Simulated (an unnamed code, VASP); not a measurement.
# ZnWO4 in two plane-wave programs

Aim: how closely do two programs agree when they are given the same cell, functional and k mesh?

Calculated with the unnamed code; plane waves, with VASP 6.6.1 beside it; band structure at PBE, band structure at r2SCAN and band structure at LDA, spin-orbit coupling.

### 1. The structure

The structure is monoclinic, space group P2/c (No. 13). Conventional cell: a = 4.699 Å, b = 5.729 Å, c = 4.937 Å, α = 90.00°, β = 90.61°, γ = 90.00°. W has 6 O at 1.80 to 2.14 Å nearest. Zn has 6 O at 2.03 to 2.23 Å nearest. O has 1 W at 1.80 Å and 2 Zn at 2.09 to 2.23 Å nearest. Nearest to O lie 2 W at 1.92 to 2.14 Å and 1 Zn at 2.03 Å. Farther neighbours and most contacts between anions are not listed.

Structure file:

```cif
data_structure
_symmetry_space_group_name_H-M 'P2/c'
_symmetry_Int_Tables_number 13
_cell_length_a 4.6986
_cell_length_b 5.7293
_cell_length_c 4.9367
_cell_angle_alpha 90.000
_cell_angle_beta 90.615
_cell_angle_gamma 90.000
_cell_volume 132.89
loop_
_atom_site_label
_atom_site_type_symbol
_atom_site_symmetry_multiplicity
_atom_site_Wyckoff_symbol
_atom_site_fract_x
_atom_site_fract_y
_atom_site_fract_z
_atom_site_occupancy
W1 W 2 e 0.00000 0.81742 0.75000 1
Zn1 Zn 2 f 0.50000 0.31600 0.75000 1
O1 O 4 g 0.25650 0.62230 0.89960 1
O2 O 4 g 0.21690 0.89490 0.43630 1
```

### 2. VASP: band structure, PBE

Levels along a path test the potential and the projectors away from the mesh points.

Lines of VASP's logs that name or quote its potential files are left out.

INCAR reads:

```
SYSTEM = ZnWO4
PREC = Accurate
ENCUT = 460
EDIFF = 1E-06
NELM = 100
ISMEAR = 0
SIGMA = 0.03
LREAL = .FALSE.
ALGO = Normal
GGA = PE
NBANDS = 70
LORBIT = 11
LWAVE = .FALSE.
LCHARG = .FALSE.
KPAR = 8
LASPH = .TRUE.
```

POSCAR reads:

```
ZnWO4
1.0
    4.6986000000      0.0000000000      0.0000000000
    0.0000000000      5.7293000000      0.0000000000
   -0.0529884090      0.0000000000      4.9364156144
W Zn O
2 2 8
Direct
    0.0000000000      0.8174200000      0.7500000000
    0.0000000000      0.1825800000      0.2500000000
    0.5000000000      0.3160000000      0.7500000000
    0.5000000000      0.6840000000      0.2500000000
    0.2565000000      0.6223000000      0.8996000000
    0.7435000000      0.6223000000      0.6004000000
    0.7435000000      0.3777000000      0.1004000000
    0.2565000000      0.3777000000      0.3996000000
    0.2169000000      0.8949000000      0.4363000000
    0.7831000000      0.8949000000      0.0637000000
    0.7831000000      0.1051000000      0.5637000000
    0.2169000000      0.1051000000      0.9363000000
```

KPOINTS reads:

```
Automatic mesh
0
Gamma
6 4 4
0 0 0
```

KPOINTS_OPT reads:

```
Line mode
8
Line-mode
Reciprocal
  0.00000000   0.00000000   0.00000000 GAMMA
  0.00000000   0.00000000   0.50000000 Y

  0.00000000   0.00000000   0.50000000 Y
 -0.49494908   0.00000000   0.50558178 H

 -0.49494908   0.00000000   0.50558178 H
 -0.50000000   0.00000000   0.50000000 C

 -0.50000000   0.00000000   0.50000000 C
 -0.50000000   0.50000000   0.50000000 E

 -0.50000000   0.50000000   0.50000000 E
 -0.50505092   0.50000000   0.49441822 M1

 -0.50505092   0.50000000   0.49441822 M1
 -0.50000000   0.50000000   0.00000000 A

 -0.50000000   0.50000000   0.00000000 A
 -0.50000000   0.00000000   0.00000000 X

 -0.50000000   0.00000000   0.00000000 X
 -0.50505092   0.00000000   0.49441822 H1

 -0.49494908   0.50000000   0.50558178 M
  0.00000000   0.50000000   0.50000000 D

  0.00000000   0.50000000   0.50000000 D
  0.00000000   0.50000000   0.00000000 Z

  0.00000000   0.00000000   0.50000000 Y
  0.00000000   0.50000000   0.50000000 D
```

The projector-augmented-wave data sets are W, Zn and O (PBE family, release 64).

Run with:

```
$ mpirun -np 8 vasp_std
```

Numbers of over 12 decimals in the logs are rounded to 6 here.

Output:

```text
[banner, memory and clock lines left out]
running    8 mpi-ranks, on    1 nodes
 distrk:  each k-point on    1 cores,    8 groups
 distr:  one band on    1 cores,    1 groups

 POSCAR found type information on POSCAR W ZnO
 POSCAR found :  3 types and      12 ions
|                                                                             |
|           W    W    AA    RRRRR   N    N  II  N    N   GGGG   !!!           |
|           W    W   A  A   R    R  NN   N  II  NN   N  G    G  !!!           |
|           W    W  A    A  R    R  N N  N  II  N N  N  G       !!!           |
|           W WW W  AAAAAA  RRRRR   N  N N  II  N  N N  G  GGG   !            |
|           WW  WW  A    A  R   R   N   NN  II  N   NN  G    G                |
|           W    W  A    A  R    R  N    N  II  N    N   GGGG   !!!           |
|                                                                             |
|     For optimal performance we recommend to set                             |
|       NCORE = 2 up to number-of-cores-per-socket                            |
|     NCORE specifies how many cores store one orbital (NPAR=cpu/NCORE).      |
|     This setting can greatly improve the performance of VASP for DFT.       |
|     The default, NCORE=1 might be grossly inefficient on modern             |
|     multi-core architectures or massively parallel machines. Do your        |
|     Unfortunately you need to use the default for GW and RPA                |
|     calculations (for HF NCORE is supported but not extensively tested      |
|     yet).                                                                   |
|                                                                             |

 LDA part: xc-table for (Slater+PW92), standard interpolation
 POSCAR, INCAR and KPOINTS ok, starting setup
 FFT: planning ... GRIDC
 FFT: planning ... GRID_SOFT
 FFT: planning ... GRID
 WAVECAR not read
 entering main loop
       N       E                     dE             d eps       ncg     rms          rms(c)
DAV:   1     0.860293516968E+03    0.86029E+03   -0.34885E+04  5894   0.129E+03
DAV:   2     0.260489211670E+02   -0.83424E+03   -0.74526E+03  6128   0.384E+02
DAV:   3    -0.106203712547E+03   -0.13225E+03   -0.12756E+03  6532   0.150E+02
DAV:   4    -0.111424127981E+03   -0.52204E+01   -0.51875E+01  6824   0.330E+01
DAV:   5    -0.111460777019E+03   -0.36649E-01   -0.36633E-01  6726   0.299E+00    0.747E+01
DAV:   6    -0.918508934842E+02    0.19610E+02   -0.39113E+01  8700   0.553E+01    0.158E+01
DAV:   7    -0.911201456089E+02    0.73075E+00   -0.93815E+00  7076   0.186E+01    0.265E+01
DAV:   8    -0.906755834830E+02    0.44456E+00   -0.99769E-01  7184   0.839E+00    0.850E+00
DAV:   9    -0.906221837550E+02    0.53400E-01   -0.22321E-01  8468   0.645E+00    0.593E-01
DAV:  10    -0.906253878517E+02   -0.32041E-02   -0.51314E-02  6650   0.140E+00    0.591E-01
DAV:  11    -0.906255111031E+02   -0.12325E-03   -0.34330E-03  6914   0.341E-01    0.361E-01
DAV:  12    -0.906252836517E+02    0.22745E-03   -0.12745E-03  8458   0.369E-01    0.107E-01
DAV:  13    -0.906253237915E+02   -0.40140E-04   -0.30387E-04  6620   0.985E-02    0.435E-02
DAV:  14    -0.906253117242E+02    0.12067E-04   -0.44974E-05  6782   0.367E-02    0.357E-02
DAV:  15    -0.906253151977E+02   -0.34736E-05   -0.80153E-06  7430   0.331E-02    0.126E-02
DAV:  16    -0.906253151255E+02    0.72210E-07   -0.12040E-06  4388   0.144E-02
   1 F= -.90625315E+02 E0= -.90625315E+02  d E =-.590211E-27
 Start KPOINTS_OPT (optional k-point list driver)
k-point batch [1-42\88]
       N       E                     dE             ncg
DAV:   1     0.247004457656E+05   -0.58023E+05     5902
DAV:   2    -0.823644261918E+04   -0.32937E+05     6048
DAV:   3    -0.134647714342E+05   -0.52283E+04     6578
DAV:   4    -0.136794930120E+05   -0.21472E+03     6870
DAV:   5    -0.136812460233E+05   -0.17530E+01     6776
DAV:   6    -0.136812671672E+05   -0.21144E-01     6652
DAV:   7    -0.136812675405E+05   -0.37328E-03     6912
DAV:   8    -0.136812675479E+05   -0.73809E-05     5318
DAV:   9    -0.136812675483E+05   -0.42504E-06     4776
[...]
k-point batch [85-88\88]
       N       E                     dE             ncg
DAV:   1     0.735185948641E+05   -0.53204E+04      560
DAV:   2     0.703639080524E+05   -0.31547E+04      576
DAV:   3     0.698762662863E+05   -0.48764E+03      632
DAV:   4     0.698569544680E+05   -0.19312E+02      648
DAV:   5     0.698568031125E+05   -0.15136E+00      634
DAV:   6     0.698568013246E+05   -0.17879E-02      642
DAV:   7     0.698568012927E+05   -0.31879E-04      658
DAV:   8     0.698568012921E+05   -0.65019E-06      508
```

OUTCAR, selected parts (step 2):

```text
ion  position               nearest neighbor table
   1  0.000  0.817  0.750-   5 1.80   6 1.80   9 1.92  10 1.92  11 2.14  12 2.14   2 3.24   2 3.24

  LATTYP: Found a simple monoclinic cell.
 ALAT       =     4.6986000000
 B/A-ratio  =     1.2193632146
 C/A-ratio  =     1.0506746690
 COS(beta)  =    -0.0107335688

 Subroutine GETGRP returns: Found  4 space group operations
 (whereof  2 operations were pure point group operations)

The static configuration has the point symmetry S_2 .
 The point group associated with its full space group is C_2h.

 Found     42 irreducible k-points:

   k-points           NKPTS =     42   k-points in BZ     NKDIM =     42   number of bands    NBANDS=     70

   dimension x,y,z NGX =    36 NGY =   40 NGZ =   36
   dimension x,y,z NGXF=    72 NGYF=   80 NGZF=   72

   ENCUT  =  460.0 eV  33.81 Ry    5.81 a.u.   8.22 10.02  8.63*2*pi/ulx,y,z

   NELECT =      84.0000    total number of electrons

 k-points in reciprocal lattice and weights: Automatic mesh
   0.00000000  0.00000000  0.00000000       0.010
   0.16666667  0.00000000 -0.00000000       0.021
   0.33333333  0.00000000  0.00000000       0.021
   0.50000000  0.00000000  0.00000000       0.010
   0.00000000  0.25000000  0.00000000       0.021
   0.16666667  0.25000000 -0.00000000       0.042
   0.33333333  0.25000000  0.00000000       0.042
   0.50000000  0.25000000  0.00000000       0.021
   0.00000000  0.50000000  0.00000000       0.010
[...]
0.33333333  0.50000000  0.50000000       0.021
   0.50000000  0.50000000  0.50000000       0.010

 average (electrostatic) potential at core
       1 -44.1958       2 -44.1958       3 -34.6561       4 -34.6561       5 -72.2461
       6 -72.2461       7 -72.2461       8 -72.2461       9 -71.9674      10 -71.9674
      11 -71.9674      12 -71.9674

 E-fermi :   2.1324

 k-point     1 :       0.0000    0.0000    0.0000
  band No.  band energies     occupation
    ...
     38       1.0892      2.00000
     39       1.2072      2.00000
     40       1.5426      2.00000
     41       1.6043      2.00000
     42       1.6641      2.00000
     43       5.2167      0.00000
     44       5.6459      0.00000
     45       5.6643      0.00000
     46       5.6823      0.00000
     47       6.3978      0.00000
    ...

 k-point     2 :       0.1667    0.0000   -0.0000
  band No.  band energies     occupation
    ...
     38       1.0748      2.00000
     39       1.2966      2.00000
     40       1.3772      2.00000
     41       1.5894      2.00000
     42       1.6485      2.00000
     43       5.2723      0.00000
     44       5.5945      0.00000
     45       5.6153      0.00000
     46       5.6795      0.00000
     47       6.5584      0.00000
    ...

 k-point     3 :       0.3333    0.0000    0.0000
  band No.  band energies     occupation
    ...
     38       1.0437      2.00000
     39       1.3204      2.00000
     40       1.3794      2.00000
     41       1.7204      2.00000
     42       1.7611      2.00000
     43       5.3952      0.00000
     44       5.4752      0.00000
     45       5.5164      0.00000
     46       5.7884      0.00000
     47       6.3087      0.00000
    ...

  Total        4.1804349      4.0151685      4.1816322      0.0000000      0.0000000      0.0677047
  in kB       50.4022927     48.4097240     50.4167284      0.0000000      0.0000000      0.8162956
  external PRESSURE =      49.7429150 kB  Pullay stress =       0.0000000 kB

  energy-cutoff  :      460.00
  volume of cell :      132.89
      direct lattice vectors                 reciprocal lattice vectors
     4.698600000  0.000000000  0.000000000     0.212829353  0.000000000  0.002284550
     0.000000000  5.729300000  0.000000000     0.000000000  0.174541392  0.000000000
    -0.052988409  0.000000000  4.936415614     0.000000000  0.000000000  0.202576136

 POSITION                                       TOTAL-FORCE (eV/Angst)
 -----------------------------------------------------------------------------------
     -0.03974      4.68324      3.70231        -0.000000      0.248797      0.000000
     -0.01325      1.04606      1.23410        -0.000000     -0.248797      0.000000
      2.30956      1.81046      3.70231        -0.000000      0.133293      0.000000
      2.33605      3.91884      1.23410        -0.000000     -0.133293      0.000000
      1.15752      3.56534      4.44080         0.242337     -0.211954      0.216875
      3.46159      3.56534      2.96382        -0.242337     -0.211954     -0.216875
      3.48809      2.16396      0.49562        -0.242337      0.211954     -0.216875
      1.18402      2.16396      1.97259         0.242337      0.211954      0.216875
      0.99601      5.12715      2.15376         0.095318      0.050653     -0.158033
      3.67610      5.12715      0.31445        -0.095318      0.050653      0.158033
      3.64960      0.60215      2.78266        -0.095318     -0.050653      0.158033
      0.96951      0.60215      4.62197         0.095318     -0.050653     -0.158033
 -----------------------------------------------------------------------------------
    total drift:                                0.000000     -0.000000      0.000000

  FREE ENERGIE OF THE ION-ELECTRON SYSTEM (eV)
  ---------------------------------------------------
  free  energy   TOTEN  =       -90.6253151255 eV

  energy  without entropy=      -90.6253151255  energy(sigma->0) =      -90.62531513

 total charge
# of ion       s       p       d       tot
------------------------------------------
    1        0.737   1.062   4.210   6.009
    2        0.737   1.062   4.210   6.009
    3        0.371   0.378   9.896  10.645
    4        0.371   0.378   9.896  10.645
    5        1.583   3.465   0.000   5.049
    6        1.583   3.465   0.000   5.049
    7        1.583   3.465   0.000   5.049
    8        1.583   3.465   0.000   5.049
    9        1.572   3.501   0.000   5.074
   10        1.572   3.501   0.000   5.074
   11        1.572   3.501   0.000   5.074
   12        1.572   3.501   0.000   5.074
--------------------------------------------------
tot         14.837  30.747  28.212  73.796

[... 3 further parts left out ...]
```

This run has no spin polarisation, although W can carry a moment. The data set W keeps the semicore shell frozen, which is cheaper and a little less accurate.

(Continued in part 2 of 3.)

[Lines on the potential files, build, host, timing and source positions are cut from VASP's logs without a mark.]

[Logs are printed without paths, hosts, clocks, repeated set-up lines and the standing remarks that a program may print on its own settings, such as how far it seeks lower states.]

[Hosts, paths, dates, database ids (printed as entryN), source tags and the programs' standing remarks are cut or masked in the printed files.]
